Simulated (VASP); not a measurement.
# HgPt (Pmmm) in VASP: a series of runs, part 2 of 2

VASP 6.6.1. The steps go on from the part before.

## 3. Single point, PBEsol (strain +0.0525 x Voigt [1, -1, 0, 0, 0, 0])

Contents of INCAR:

```
PREC = Accurate
ENCUT = 520
EDIFF = 1E-6
ISMEAR = 0
SIGMA = 0.15
LREAL = False
LASPH = True
NELM = 100
ALGO = Fast
ISIF = 2
LWAVE = False
LCHARG = False
GGA = PS
NBANDS = 18
```

Contents of KPOINTS:

```
Automatic mesh
0
Gamma
  16 16 12
```

Contents of POSCAR:

```
HgPt
1.0
    3.1269775000      0.0000000000      0.0000000000
    0.0000000000      2.8150225000      0.0000000000
    0.0000000000      0.0000000000      3.8250000000
Hg Pt
1 1
Direct
    0.0000000000      0.0000000000      0.0000000000
    0.5000000000      0.5000000000      0.5000000000
```

Potentials or basis: VASP PAW PBE potentials, release 64 (Hg, Pt).

Launch:

```sh
$ cat potpaw_PBE.64/Hg/POTCAR potpaw_PBE.64/Pt/POTCAR > POTCAR
$ mpirun -np 1 vasp_std > vasp.out
```

OUTCAR:

```text
PREC = Accurate
   ENCUT = 520
   EDIFF = 1E-6
   ISMEAR = 0
   LREAL = False
   LASPH = True
   NELM = 100
   ISIF = 2
   GGA = PS

 ion  position               nearest neighbor table
   1  0.000  0.000  0.000-   2 2.84   2 2.84   2 2.84   2 2.84   2 2.84   2 2.84   2 2.84   2 2.84

   2  0.500  0.500  0.500-   1 2.84   1 2.84   1 2.84   1 2.84   1 2.84   1 2.84   1 2.84   1 2.84

  LATTYP: Found a simple orthorhombic cell.
 ALAT       =     2.8150225000
 B/A-ratio  =     1.1108179420
 C/A-ratio  =     1.3587813241

  Lattice vectors:

 A1 = (   0.0000000000,  -2.8150225000,   0.0000000000)
 A2 = (   3.1269775000,   0.0000000000,   0.0000000000)
 A3 = (   0.0000000000,   0.0000000000,   3.8250000000)

Analysis of symmetry for initial positions (statically):
=====================================================================
 Subroutine PRICEL returns:
 Original cell was already a primitive cell.

 Routine SETGRP: Setting up the symmetry group for a
 simple orthorhombic supercell.

 Subroutine GETGRP returns: Found  8 space group operations
 (whereof  8 operations were pure point group operations)
 out of a pool of  8 trial point group operations.

The static configuration has the point symmetry D_2h.

Analysis of symmetry for dynamics (positions and initial velocities):
=====================================================================
 Subroutine PRICEL returns:
 Original cell was already a primitive cell.

 Routine SETGRP: Setting up the symmetry group for a
 simple orthorhombic supercell.

 Subroutine GETGRP returns: Found  8 space group operations
 (whereof  8 operations were pure point group operations)
 out of a pool of  8 trial point group operations.

The dynamic configuration has the point symmetry D_2h.

 Subroutine INISYM returns: Found  8 space group operations
 (whereof  8 operations are pure point group operations),
 and found     1 'primitive' translations
[... 111 lines left out ...]
   EFERMI_NEDOS =   21; number of points for ismear=-14 and -15
   IALGO  =     68    algorithm
   IMIX   =      4    mixing-type and parameters
     AMIX     =   0.40;   BMIX     =  1.00
     AMIX_MAG =   1.60;   BMIX_MAG =  1.00
  volume/ion in A,a.u.               =      16.83       113.61
  Fermi-wavevector in a.u.,A,eV,Ry     =   1.420593  2.684532 27.457710  2.018085
  Thomas-Fermi vector in A             =   2.541492
   LORBIT       =      0    0 simple, 1 ext, 2 COOP (PROOUT), +10 PAW based schemes
   GGA     = PS    functional components
   LHFCALC =     F    Hartree Fock is set to
   AEXX    =    0.0000 exact exchange contribution
   IVDW    =     0    specifies the selected vdW correction
   LEPSILON=     F    determine dielectric tensor
   LRPA    =     F    only Hartree local field effects (RPA)
 non-spin polarized calculation
 RMM-DIIS sequential band-by-band and
 Gauss-broadening in eV      SIGMA  =   0.15
  energy-cutoff  :      520.00
  volume of cell :       33.67
 maximum number of plane-waves:       932
 NGX is ok and might be reduce to    24
   NGX = 11   NGY = 11   NGZ = 15

 number of electron      21.9999994 magnetization

 Free energy of the ion-electron system (eV)
  ---------------------------------------------------
  ext. energy  EPLUGINS =         0.00000000
  ---------------------------------------------------
  free energy    TOTEN  =        -7.44934942 eV

  energy without entropy =       -7.44127115  energy(sigma->0) =       -7.44531028

 E-fermi :   7.3513     XC(G=0): -12.9589

 val. band max:        7.3478744324   @ k =   0.5000   0.5000   0.0000
 cond. band min:       7.3519401852   @ k =   0.5000   0.0000   0.0833
 fundamental gap:      0.0040657528
 Fermi energy:         7.3512618565

 k-point     1 :       0.0000    0.0000    0.0000
  band No.  band energies     occupation
      1      -3.4132      2.00000
      2      -1.6446      2.00000
      3      -1.2233      2.00000
      4      -0.0330      2.00000
      5       0.5549      2.00000
      6       0.9515      2.00000
[... 481 lines left out ...]
      5       0.4083      2.00000
      6       0.6396      2.00000
[... 10 lines left out ...]
     17      21.1386      0.00000
     18      23.9261      0.00000

 [... further k-points ...]

------------------------ aborting loop because EDIFF is reached ----------------------------------------

  FORCE on cell =-STRESS in cart. coord.  units (eV):
  Direction    XX          YY          ZZ          XY          YZ          ZX
  --------------------------------------------------------------------------------------
  -------------------------------------------------------------------------------------
  Total        0.0955058      2.8730476      0.9333745      0.0000000      0.0000000      0.0000000
  in kB        4.5446695    136.7147381     44.4148735      0.0000000      0.0000000      0.0000000
  external PRESSURE =      61.8914270 kB  Pullay stress =       0.0000000 kB

 VOLUME and BASIS-vectors are now :
 -----------------------------------------------------------------------------
  energy-cutoff  :      520.00
  volume of cell :       33.67
      direct lattice vectors                 reciprocal lattice vectors
     3.126977500  0.000000000  0.000000000     0.319797632  0.000000000  0.000000000
     0.000000000  2.815022500  0.000000000     0.000000000  0.355236947  0.000000000
     0.000000000  0.000000000  3.825000000     0.000000000  0.000000000  0.261437908

 POSITION                                       TOTAL-FORCE (eV/Angst)
 -----------------------------------------------------------------------------------
      0.00000      0.00000      0.00000         0.000000      0.000000      0.000000
      1.56349      1.40751      1.91250         0.000000      0.000000      0.000000
 -----------------------------------------------------------------------------------
    total drift:                                0.000000      0.000000     -0.000000

  FREE ENERGIE OF THE ION-ELECTRON SYSTEM (eV)
  ---------------------------------------------------
  free  energy   TOTEN  =        -7.4493494156 eV

  energy  without entropy=       -7.4412711454  energy(sigma->0) =       -7.44531028
```

stdout:

```text
POSCAR found type information on POSCAR HgPt
 POSCAR found :  2 types and       2 ions
 scaLAPACK will be used
 -----------------------------------------------------------------------------
|                                                                             |
|                                                                             |
|     You enforced a specific xc type in the INCAR file but a different       |
|     I HOPE YOU KNOW WHAT YOU ARE DOING!                                     |
|                                                                             |
 -----------------------------------------------------------------------------

 LDA part: xc-table for (Slater+PW92), standard interpolation
 POSCAR, INCAR and KPOINTS ok, starting setup
 FFT: planning ... GRIDC
 FFT: planning ... GRID_SOFT
 FFT: planning ... GRID
 WAVECAR not read
 entering main loop
```

It took 5.3 min on 1 thread of AMD EPYC 7R43 (Zen 3), shared host; peak memory 0.4 GiB.

What came out:

```
Free energy            : -7.4493 eV
Pressure               : 6.2 GPa
Band gap on the k mesh : zero (bands 11 and 12 overlap by 3.91 eV)
```

Stress tensor (GPa, compression positive):
```
 0.45  0.00  0.00
 0.00 13.67  0.00
 0.00  0.00  4.44
```

Levels at points of the mesh, in eV from the Fermi level:
```
           k point  band 7  band 8  band 9  band 10  band 11  band 12  band 13  band 14  band 15  band 16
(0.00, 0.00, 0.00)   -4.17   -2.90   -1.26    -0.99    -0.82     1.51     6.65     6.71    10.34    14.45
(0.50, 0.00, 0.00)   -4.29   -4.24   -4.02    -1.86    -1.41     0.01     8.51     9.68     9.91    10.24
(0.00, 0.50, 0.00)   -4.14   -3.57   -2.95    -2.69    -1.94     1.70     9.16     9.96    10.84    11.33
(0.50, 0.50, 0.00)   -1.77   -1.51   -1.39    -0.35     0.00     0.01     4.15     5.54     9.43    10.13
(0.00, 0.00, 0.50)   -6.28   -4.52   -2.67    -2.36    -1.78    -0.98    12.13    12.70    13.29    15.23
(0.50, 0.00, 0.50)   -4.07   -2.21   -1.71    -1.31    -1.20    -0.99     2.36     2.39    14.26    14.44
(0.00, 0.50, 0.50)   -3.08   -1.90   -1.66    -1.27    -0.82    -0.82     3.05     4.15    12.66    13.07
(0.50, 0.50, 0.50)   -4.69   -4.32   -1.64    -0.08     1.86     5.45     5.59     5.78     6.27     6.62
```

Caveat: the cell differs from its parent crystal (strain +0.0525 x Voigt [1, -1, 0, 0, 0, 0]); the stress differs along the axes, from 0 to 14 GPa; the PAW data sets were made with another functional, which shifts forces and pressure a little; spin-orbit coupling is left out, which moves the levels of the heavy elements.

## 4. Single point, PBEsol (strain +0.0450 x Voigt [1, -1, 0, 0, 0, 0])

Contents of INCAR:

```
  PREC = Accurate
  ENCUT = 520
  EDIFF = 1E-6
  ISMEAR = 0
  SIGMA = 0.15
  LREAL = False
  LASPH = True
  NELM = 80
  ALGO = Fast
  ISIF = 2
  LWAVE = False
  LCHARG = True
  GGA = PS
  LELF = True
  LVHAR = True
  NBANDS = 18
```

Contents of KPOINTS:

```
regular mesh
0
Gamma
  16 16 12
```

Contents of POSCAR:

```
HgPt
1.0
    3.1046950000      0.0000000000      0.0000000000
    0.0000000000      2.8373050000      0.0000000000
    0.0000000000      0.0000000000      3.8250000000
Hg Pt
1 1
Direct
    0.0000000000      0.0000000000      0.0000000000
    0.5000000000      0.5000000000      0.5000000000
```

Potentials or basis: VASP PAW PBE potentials, release 64 (Hg, Pt).

Launch:

```sh
$ cat potpaw_PBE.64/Hg/POTCAR potpaw_PBE.64/Pt/POTCAR > POTCAR
$ mpirun -np 1 vasp_std > vasp.out
```

OUTCAR:

```text
PREC = Accurate
   ENCUT = 520
   EDIFF = 1E-6
   ISMEAR = 0
   LREAL = False
   LASPH = True
   NELM = 80
   ISIF = 2
   GGA = PS

 ion  position               nearest neighbor table
   1  0.000  0.000  0.000-   2 2.84   2 2.84   2 2.84   2 2.84   2 2.84   2 2.84   2 2.84   2 2.84

   2  0.500  0.500  0.500-   1 2.84   1 2.84   1 2.84   1 2.84   1 2.84   1 2.84   1 2.84   1 2.84

  LATTYP: Found a simple orthorhombic cell.
 ALAT       =     2.8373050000
 B/A-ratio  =     1.0942408377
 C/A-ratio  =     1.3481102666

  Lattice vectors:

 A1 = (   0.0000000000,  -2.8373050000,   0.0000000000)
 A2 = (   3.1046950000,   0.0000000000,   0.0000000000)
 A3 = (   0.0000000000,   0.0000000000,   3.8250000000)

Analysis of symmetry for initial positions (statically):
=====================================================================
 Subroutine PRICEL returns:
 Original cell was already a primitive cell.

 Routine SETGRP: Setting up the symmetry group for a
 simple orthorhombic supercell.

 Subroutine GETGRP returns: Found  8 space group operations
 (whereof  8 operations were pure point group operations)
 out of a pool of  8 trial point group operations.

The static configuration has the point symmetry D_2h.

Analysis of symmetry for dynamics (positions and initial velocities):
=====================================================================
 Subroutine PRICEL returns:
 Original cell was already a primitive cell.

 Routine SETGRP: Setting up the symmetry group for a
 simple orthorhombic supercell.

 Subroutine GETGRP returns: Found  8 space group operations
 (whereof  8 operations were pure point group operations)
 out of a pool of  8 trial point group operations.

The dynamic configuration has the point symmetry D_2h.

 Subroutine INISYM returns: Found  8 space group operations
 (whereof  8 operations are pure point group operations),
 and found     1 'primitive' translations
[... 111 lines left out ...]
   EFERMI_NEDOS =   21; number of points for ismear=-14 and -15
   IALGO  =     68    algorithm
   IMIX   =      4    mixing-type and parameters
     AMIX     =   0.40;   BMIX     =  1.00
     AMIX_MAG =   1.60;   BMIX_MAG =  1.00
  volume/ion in A,a.u.               =      16.85       113.69
  Fermi-wavevector in a.u.,A,eV,Ry     =   1.420246  2.683876 27.444296  2.017099
  Thomas-Fermi vector in A             =   2.541182
   LORBIT       =      0    0 simple, 1 ext, 2 COOP (PROOUT), +10 PAW based schemes
   GGA     = PS    functional components
   LHFCALC =     F    Hartree Fock is set to
   AEXX    =    0.0000 exact exchange contribution
   IVDW    =     0    specifies the selected vdW correction
   LEPSILON=     F    determine dielectric tensor
   LRPA    =     F    only Hartree local field effects (RPA)
 non-spin polarized calculation
 RMM-DIIS sequential band-by-band and
 Gauss-broadening in eV      SIGMA  =   0.15
  energy-cutoff  :      520.00
  volume of cell :       33.69
 maximum number of plane-waves:       924
 NGX is ok and might be reduce to    24
   NGX = 11   NGY = 11   NGZ = 15

 number of electron      21.9999994 magnetization

 Free energy of the ion-electron system (eV)
  ---------------------------------------------------
  ext. energy  EPLUGINS =         0.00000000
  ---------------------------------------------------
  free energy    TOTEN  =        -7.46995350 eV

  energy without entropy =       -7.46257295  energy(sigma->0) =       -7.46626322

 E-fermi :   7.3537     XC(G=0): -12.9562

 val. band max:        7.3525717081   @ k =   0.3750   0.3125   0.3333
 cond. band min:       7.3553454927   @ k =   0.3125   0.1875   0.5000
 fundamental gap:      0.0027737846
 Fermi energy:         7.3537208748

 k-point     1 :       0.0000    0.0000    0.0000
  band No.  band energies     occupation
      1      -3.4070      2.00000
      2      -1.6064      2.00000
      3      -1.2359      2.00000
      4       0.0056      2.00000
      5       0.5095      2.00000
      6       0.9381      2.00000
[... 481 lines left out ...]
      5       0.3900      2.00000
      6       0.6228      2.00000
[... 10 lines left out ...]
     17      21.2435      0.00000
     18      23.8279      0.00000

 [... further k-points ...]

------------------------ aborting loop because EDIFF is reached ----------------------------------------

  FORCE on cell =-STRESS in cart. coord.  units (eV):
  Direction    XX          YY          ZZ          XY          YZ          ZX
  --------------------------------------------------------------------------------------
  -------------------------------------------------------------------------------------
  Total        0.0866040      2.5065734      0.9898218      0.0000000      0.0000000      0.0000000
  in kB        4.1180572    119.1885670     47.0664219      0.0000000      0.0000000      0.0000000
  external PRESSURE =      56.7910154 kB  Pullay stress =       0.0000000 kB

 VOLUME and BASIS-vectors are now :
 -----------------------------------------------------------------------------
  energy-cutoff  :      520.00
  volume of cell :       33.69
      direct lattice vectors                 reciprocal lattice vectors
     3.104695000  0.000000000  0.000000000     0.322092830  0.000000000  0.000000000
     0.000000000  2.837305000  0.000000000     0.000000000  0.352447129  0.000000000
     0.000000000  0.000000000  3.825000000     0.000000000  0.000000000  0.261437908

 POSITION                                       TOTAL-FORCE (eV/Angst)
 -----------------------------------------------------------------------------------
      0.00000      0.00000      0.00000         0.000000      0.000000      0.000000
      1.55235      1.41865      1.91250         0.000000      0.000000      0.000000
 -----------------------------------------------------------------------------------
    total drift:                                0.000000      0.000000     -0.000000

  FREE ENERGIE OF THE ION-ELECTRON SYSTEM (eV)
  ---------------------------------------------------
  free  energy   TOTEN  =        -7.4699534952 eV

  energy  without entropy=       -7.4625729508  energy(sigma->0) =       -7.46626322
```

stdout:

```text
POSCAR found type information on POSCAR HgPt
 POSCAR found :  2 types and       2 ions
 scaLAPACK will be used
 -----------------------------------------------------------------------------
|                                                                             |
|                                                                             |
|     You enforced a specific xc type in the INCAR file but a different       |
|     I HOPE YOU KNOW WHAT YOU ARE DOING!                                     |
|                                                                             |
 -----------------------------------------------------------------------------

 LDA part: xc-table for (Slater+PW92), standard interpolation
 POSCAR, INCAR and KPOINTS ok, starting setup
 FFT: planning ... GRIDC
 FFT: planning ... GRID_SOFT
 FFT: planning ... GRID
 WAVECAR not read
 entering main loop
```

Run time: 4.1 min. Hardware: 1 thread of AMD EPYC 7R43 (Zen 3), shared host; peak memory 0.41 GiB.

Results:

```
Free energy            : -7.4700 eV
Pressure               : 5.7 GPa
Band gap on the k mesh : zero (bands 11 and 12 overlap by 3.90 eV)
```

Caveat: the cell differs from its parent crystal (strain +0.0450 x Voigt [1, -1, 0, 0, 0, 0]); the stress differs along the axes, from 0 to 12 GPa; the PAW data sets were made with another functional, which shifts forces and pressure a little; spin-orbit coupling is left out, which moves the levels of the heavy elements.

## 5. Summary

```csv
cell,further INCAR settings,gap on the mesh (eV),pressure (GPa)
"a = 2.793, b = 3.149, c = 3.825 Å, 2 atoms",ALGO = Fast; EDIFF = 1e-07; NBANDS = 18,none,6.8
"a = 3.127, b = 2.815, c = 3.825 Å, 2 atoms",ALGO = Fast; EDIFF = 1e-06; NBANDS = 18,none,6.2
"a = 3.105, b = 2.837, c = 3.825 Å, 2 atoms",ALGO = Fast; EDIFF = 1e-06; NBANDS = 18,none,5.7
```

Alike in all rows: task single point; level PBEsol; potentials or basis VASP PAW PBE potentials, release 64 (Hg, Pt); no spin polarisation; k mesh 16 × 16 × 12; cutoff (eV) 520; smearing gaussian 0.15 eV.

Caveats: the PAW data sets were made with another functional, which shifts forces and pressure a little; spin-orbit coupling is left out, which moves the levels of the heavy elements; the stress differs along the axes, from 1 to 16 GPa (at least some runs); the stress differs along the axes, from 0 to 14 GPa (at least some runs); the stress differs along the axes, from 0 to 12 GPa (at least some runs).

Absolute energies hang on the potentials; compare differences alone.
